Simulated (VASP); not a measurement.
# LiPt (P-6m2) in VASP: single point with LDA

Aim: the single point of LiPt with LDA.

Program: VASP 6.6.1. These are calculated values, not measurements. Logs are shortened: lines on timing, memory, paths and dates and some standing lists are left out, and cuts for length are marked.

### 1 The cell of the first run

Symmetry: P-6m2, No. 187, hexagonal system. Conventional cell: a = 2.728 Å, b = 2.728 Å, c = 4.226 Å, α = 90.00°, β = 90.00°, γ = 120.00°. Li (site symmetry -6m2) has 6 Pt at 2.64 Å and 6 Li at 2.73 Å within 3.5 Å. Pt (site symmetry -6m2) has 6 Li at 2.64 Å and 6 Pt at 2.73 Å within 3.5 Å.

### 2 Single point, LDA, non-collinear spin, zero start, spin-orbit coupling

INCAR reads:

```
SYSTEM = LiPt
  PREC = Accurate
  ENCUT = 520
  EDIFF = 1E-7
  ISMEAR = -1
  SIGMA = 0.05
  LREAL = .False.
  LASPH = .True.
  NELM = 150
  ALGO = Normal
  ISIF = 2
  LWAVE = .False.
  LCHARG = .True.
  MAGMOM = 0 0 0 0 0 0
  LORBIT = 11
  LSORBIT = .True.
  GGA_COMPAT = .False.
  LORBMOM = .True.
  LMAXMIX = 4
  GGA = CA
  LVHAR = .True.
  NBANDS = 25
```

KPOINTS reads:

```
Automatic mesh
0
Gamma
  11 11 6
  0 0 0
```

POSCAR reads:

```
LiPt
1.0
    2.7280000000      0.0000000000      0.0000000000
   -1.3640000000      2.3625173015      0.0000000000
    0.0000000000      0.0000000000      4.2260000000
Li Pt
1 1
Direct
    0.0000000000      0.0000000000      0.5000000000
    0.6666666667      0.3333333333      0.0000000000
```

Potentials or basis: VASP PAW LDA potentials, release 64 (Li_sv, Pt).

On the command line:

```console
> cat potpaw_LDA.64/Li_sv/POTCAR potpaw_LDA.64/Pt/POTCAR > POTCAR
> mpirun -np 1 vasp_ncl > vasp.out
```

OUTCAR:

```text
SYSTEM = LiPt
   PREC = Accurate
   ENCUT = 520
   EDIFF = 1E-7
   ISMEAR = -1
   LREAL = .False.
   LASPH = .True.
   NELM = 150
   ISIF = 2
   LORBIT = 11
   LSORBIT = .True.
   GGA = CA

 ion  position               nearest neighbor table
   1  0.000  0.000  0.500-   2 2.64   2 2.64   2 2.64   2 2.64   2 2.64   2 2.64
   2  0.667  0.333  0.000-   1 2.64   1 2.64   1 2.64   1 2.64   1 2.64   1 2.64

  LATTYP: Found a hexagonal cell.
 ALAT       =     2.7280000000
 C/A-ratio  =     1.5491202346

  Lattice vectors:

 A1 = (   2.7280000000,   0.0000000000,   0.0000000000)
 A2 = (  -1.3640000000,   2.3625173015,   0.0000000000)
 A3 = (   0.0000000000,   0.0000000000,   4.2260000000)

Analysis of symmetry for initial positions (statically):
=====================================================================
 Subroutine PRICEL returns:
 Original cell was already a primitive cell.

 Routine SETGRP: Setting up the symmetry group for a
 hexagonal supercell.

 Subroutine GETGRP returns: Found 12 space group operations
 (whereof 12 operations were pure point group operations)
 out of a pool of 24 trial point group operations.

The static configuration has the point symmetry D_3h.

Analysis of symmetry for dynamics (positions and initial velocities):
=====================================================================
 Subroutine PRICEL returns:
 Original cell was already a primitive cell.

 Routine SETGRP: Setting up the symmetry group for a
 hexagonal supercell.

 Subroutine GETGRP returns: Found 12 space group operations
 (whereof 12 operations were pure point group operations)
 out of a pool of 24 trial point group operations.

The dynamic configuration has the point symmetry D_3h.

Analysis of structural, dynamic, and magnetic symmetry:
=====================================================================
 Subroutine PRICEL returns:
 Original cell was already a primitive cell.

 Routine SETGRP: Setting up the symmetry group for a
 hexagonal supercell.

 Subroutine GETGRP returns: Found 12 space group operations
 (whereof 12 operations were pure point group operations)
 out of a pool of 24 trial point group operations.

The overall configuration has the point symmetry D_3h.

 Subroutine INISYM returns: Found 12 space group operations
 (whereof 12 operations are pure point group operations),
 and found     1 'primitive' translations

----------------------------------------------------------------------------------------

                                     Primitive cell

  volume of cell :      27.2363

  direct lattice vectors                    reciprocal lattice vectors
     2.728000000  0.000000000  0.000000000     0.366568915  0.211638662  0.000000000
    -1.364000000  2.362517302  0.000000000     0.000000000  0.423277323  0.000000000
     0.000000000  0.000000000  4.226000000     0.000000000  0.000000000  0.236630383

  length of vectors
     2.728000000  2.728000000  4.226000000     0.423277323  0.423277323  0.236630383

  position of ions in fractional coordinates (direct lattice)
     0.000000000  0.000000000  0.500000000
     0.666666667  0.333333333  0.000000000

  ion indices of the primitive-cell ions
   primitive index   ion index
                 1           1
                 2           2

----------------------------------------------------------------------------------------

 KPOINTS: Automatic mesh

Automatic generation of k-mesh.
 Grid dimensions read from file:
 generate k-points for:   11   11    6

 Generating k-lattice:

  Cartesian coordinates                     Fractional coordinates (reciprocal lattice)
     0.033324447  0.019239878  0.000000000     0.090909091  0.000000000  0.000000000
     0.000000000  0.038479757  0.000000000     0.000000000  0.090909091  0.000000000
     0.000000000  0.000000000  0.039438397     0.000000000  0.000000000  0.166666667

  Length of vectors
     0.038479757  0.038479757  0.039438397

  Shift w.r.t. Gamma in fractional coordinates (k-lattice)
     0.000000000  0.000000000  0.000000000

 Subroutine IBZKPT returns following result:
 ===========================================

 Found    104 irreducible k-points:

 Following reciprocal coordinates:
            Coordinates               Weight
  0.000000  0.000000  0.000000      1.000000
  0.090909  0.000000  0.000000      3.000000
 -0.090909 -0.000000  0.000000      3.000000
  0.181818  0.000000  0.000000      3.000000
 -0.181818 -0.000000  0.000000      3.000000
  0.272727  0.000000  0.000000      3.000000
[... 44 lines left out ...]
   ISYM   =      2    0-nonsym 1-usesym 2-fastsym
   POTIM  = 0.5000    time-step for ionic-motion
   TEBEG  =    0.0;   TEEND  =   0.0 temperature during run
   PSTRESS=    0.0 pullay stress
   NELECT =      13.0000    total number of electrons
   NUPDOWN=      -1.0000    fix difference up-down
   EMIN   =  10.00;   EMAX   =-10.00  energy-range for DOS
   EFERMI =   0.00;   METHOD = LEGACY
   ISMEAR =    -1;   SIGMA  =   0.05  broadening in eV -4-tet -1-fermi 0-gaus
   EFERMI_NEDOS =   21; number of points for ismear=-14 and -15
   IALGO  =     38    algorithm
   IMIX   =      4    mixing-type and parameters
     AMIX     =   0.40;   BMIX     =  1.00
     AMIX_MAG =   1.60;   BMIX_MAG =  1.00
  volume/ion in A,a.u.               =      13.62        91.90
  Fermi-wavevector in a.u.,A,eV,Ry     =   1.279400  2.417715 22.270890  1.636864
  Thomas-Fermi vector in A             =   2.411888
   LORBIT       =     11    0 simple, 1 ext, 2 COOP (PROOUT), +10 PAW based schemes
   GGA     = CA    functional components
   LHFCALC =     F    Hartree Fock is set to
   AEXX    =    0.0000 exact exchange contribution
   IVDW    =     0    specifies the selected vdW correction
   LEPSILON=     F    determine dielectric tensor
   LRPA    =     F    only Hartree local field effects (RPA)
  energy-cutoff  :      520.00
  volume of cell :       27.24
 maximum number of plane-waves:      1490
   NGX = 11   NGY = 11   NGZ = 15

 number of electron      12.9999997 magnetization      -0.0000000     -0.0000000     -0.0000000

 number of electron      12.9999997 magnetization       0.0000000      0.0000000      0.0000000

 number of electron      12.9999997 magnetization      -0.0000000      0.0000000      0.0000000

 number of electron      12.9999997 magnetization       0.0000000     -0.0000000     -0.0000000

 Free energy of the ion-electron system (eV)
  ---------------------------------------------------
  ext. energy  EPLUGINS =         0.00000000
  ---------------------------------------------------
  free energy    TOTEN  =       -11.11251235 eV

  energy without entropy =      -11.10325690  energy(sigma->0) =      -11.10788462

 E-fermi :   6.8894     XC(G=0): -11.4100

 val. band max:        6.8888565983   @ k =   0.4545   0.0000   0.3333
 cond. band min:       7.0822916943   @ k =  -0.4545  -0.0000  -0.3333
 fundamental gap:      0.1934350960
 Fermi energy:         6.8893734725

 k-point     1 :       0.0000    0.0000    0.0000
  band No.  band energies     occupation
      1     -37.6666      1.00000
      2     -37.6666      1.00000
      3      -1.2947      1.00000
      4      -1.2947      1.00000
      5       2.1761      1.00000
      6       2.1761      1.00000
[... 661 lines left out ...]
     24      19.8778      0.00000
     25      20.1081      0.00000

 [... further k-points ...]

------------------------ aborting loop because EDIFF is reached ----------------------------------------

  FORCE on cell =-STRESS in cart. coord.  units (eV):
  Direction    XX          YY          ZZ          XY          YZ          ZX
  --------------------------------------------------------------------------------------
  -------------------------------------------------------------------------------------
  Total       -0.8942675     -0.8942675     -0.7254647      0.0000000     -0.0000000     -0.0000000
  in kB      -52.6052600    -52.6052600    -42.6754415      0.0000000     -0.0000000     -0.0000000
  external PRESSURE =     -49.2953205 kB  Pullay stress =       0.0000000 kB

 VOLUME and BASIS-vectors are now :
 -----------------------------------------------------------------------------
  energy-cutoff  :      520.00
  volume of cell :       27.24
      direct lattice vectors                 reciprocal lattice vectors
     2.728000000  0.000000000  0.000000000     0.366568915  0.211638662  0.000000000
    -1.364000000  2.362517302  0.000000000     0.000000000  0.423277323  0.000000000
     0.000000000  0.000000000  4.226000000     0.000000000  0.000000000  0.236630383

 POSITION                                       TOTAL-FORCE (eV/Angst)
 -----------------------------------------------------------------------------------
      0.00000      0.00000      2.11300        -0.000000      0.000000      0.000000
      1.36400      0.78751      0.00000         0.000000      0.000000      0.000000
 -----------------------------------------------------------------------------------
    total drift:                               -0.000000      0.000000      0.000000

  FREE ENERGIE OF THE ION-ELECTRON SYSTEM (eV)
  ---------------------------------------------------
  free  energy   TOTEN  =       -11.1125123533 eV

  energy  without entropy=      -11.1032568952  energy(sigma->0) =      -11.10788462

 orbital moment (x)

 # of ion     p       d       tot
 ----------------------------------------
  1         0.000   0.000   0.000
  2        -0.000   0.000   0.000
 ----------------------------------------
           -0.000   0.000   0.000

 orbital moment (y)

 # of ion     p       d       tot
 ----------------------------------------
  1         0.000   0.000   0.000
  2         0.000  -0.000  -0.000
 ----------------------------------------
            0.000  -0.000  -0.000

 orbital moment (z)

 # of ion     p       d       tot
 ----------------------------------------
  1        -0.000   0.000  -0.000
  2         0.000   0.000   0.000
 ----------------------------------------
           -0.000   0.000   0.000

 Spin-Orbit-Coupling matrix elements

 Ion:    1  E_soc:     -0.0000031
 l=   1
     0.0000000    -0.0000006    -0.0000003
    -0.0000006     0.0000000    -0.0000006
    -0.0000003    -0.0000006     0.0000000
 l=   2
     0.0000000     0.0000000     0.0000000     0.0000000     0.0000000
     0.0000000     0.0000000     0.0000000     0.0000000     0.0000000
     0.0000000     0.0000000     0.0000000     0.0000000     0.0000000
     0.0000000     0.0000000     0.0000000     0.0000000     0.0000000
     0.0000000     0.0000000     0.0000000     0.0000000     0.0000000
 l=   3
     0.0000000     0.0000000     0.0000000     0.0000000     0.0000000     0.0000000     0.0000000
     0.0000000     0.0000000     0.0000000     0.0000000     0.0000000     0.0000000     0.0000000
     0.0000000     0.0000000     0.0000000     0.0000000     0.0000000     0.0000000     0.0000000
     0.0000000     0.0000000     0.0000000     0.0000000     0.0000000     0.0000000     0.0000000
     0.0000000     0.0000000     0.0000000     0.0000000     0.0000000     0.0000000     0.0000000
     0.0000000     0.0000000     0.0000000     0.0000000     0.0000000     0.0000000     0.0000000
     0.0000000     0.0000000     0.0000000     0.0000000     0.0000000     0.0000000     0.0000000

 Ion:    2  E_soc:     -0.6977986
 l=   1
     0.0000000    -0.0328839    -0.0394690
    -0.0328839     0.0000000    -0.0328839
    -0.0394690    -0.0328839     0.0000000
 l=   2
     0.0000000    -0.0177628     0.0000000    -0.0177628    -0.0669108
    -0.0177628     0.0000000    -0.0435237    -0.0186533    -0.0177628
     0.0000000    -0.0435237     0.0000000    -0.0435237     0.0000000
    -0.0177628    -0.0186533    -0.0435237     0.0000000    -0.0177628
    -0.0669108    -0.0177628     0.0000000    -0.0177628     0.0000000
 l=   3
     0.0000000     0.0000000     0.0000000     0.0000000     0.0000000     0.0000000     0.0000000
     0.0000000     0.0000000     0.0000000     0.0000000     0.0000000     0.0000000     0.0000000
     0.0000000     0.0000000     0.0000000     0.0000000     0.0000000     0.0000000     0.0000000
     0.0000000     0.0000000     0.0000000     0.0000000     0.0000000     0.0000000     0.0000000
     0.0000000     0.0000000     0.0000000     0.0000000     0.0000000     0.0000000     0.0000000
     0.0000000     0.0000000     0.0000000     0.0000000     0.0000000     0.0000000     0.0000000
     0.0000000     0.0000000     0.0000000     0.0000000     0.0000000     0.0000000     0.0000000

 total charge

# of ion       s       p       d       tot
------------------------------------------
    1        2.037   0.088   0.000   2.125
    2        0.728   0.546   8.070   9.344
--------------------------------------------------
tot          2.765   0.634   8.070  11.469

 magnetization (x)

# of ion       s       p       d       tot
------------------------------------------
    1        0.000   0.000   0.000   0.000
    2        0.000   0.000   0.000   0.000
--------------------------------------------------
tot          0.000   0.000   0.000   0.000

 magnetization (y)

# of ion       s       p       d       tot
------------------------------------------
    1        0.000  -0.000   0.000   0.000
    2        0.000  -0.000   0.000   0.000
--------------------------------------------------
tot          0.000  -0.000   0.000   0.000

 magnetization (z)

# of ion       s       p       d       tot
------------------------------------------
    1       -0.000   0.000   0.000  -0.000
    2       -0.000  -0.000   0.000   0.000
--------------------------------------------------
tot         -0.000  -0.000   0.000   0.000
```

It took 2 min on 1 thread of AMD EPYC 7R13 (Zen 3), shared host; peak memory 0.22 GiB.

Results:

- Free energy: -11.1125 eV
- Net moment: 0.00 μB per cell
- Valence electrons inside the program's atomic spheres: Li 2.12; Pt 9.34

Moments on the atoms (μB; x, y, z):
```
Li  0.00 0.00 0.00
Pt  0.00 0.00 0.00
```

Caveat: the cutoff is under 1.25 times the usual one of these potentials, so pressure, stress and relaxed cells hold a basis-set (Pulay) error.
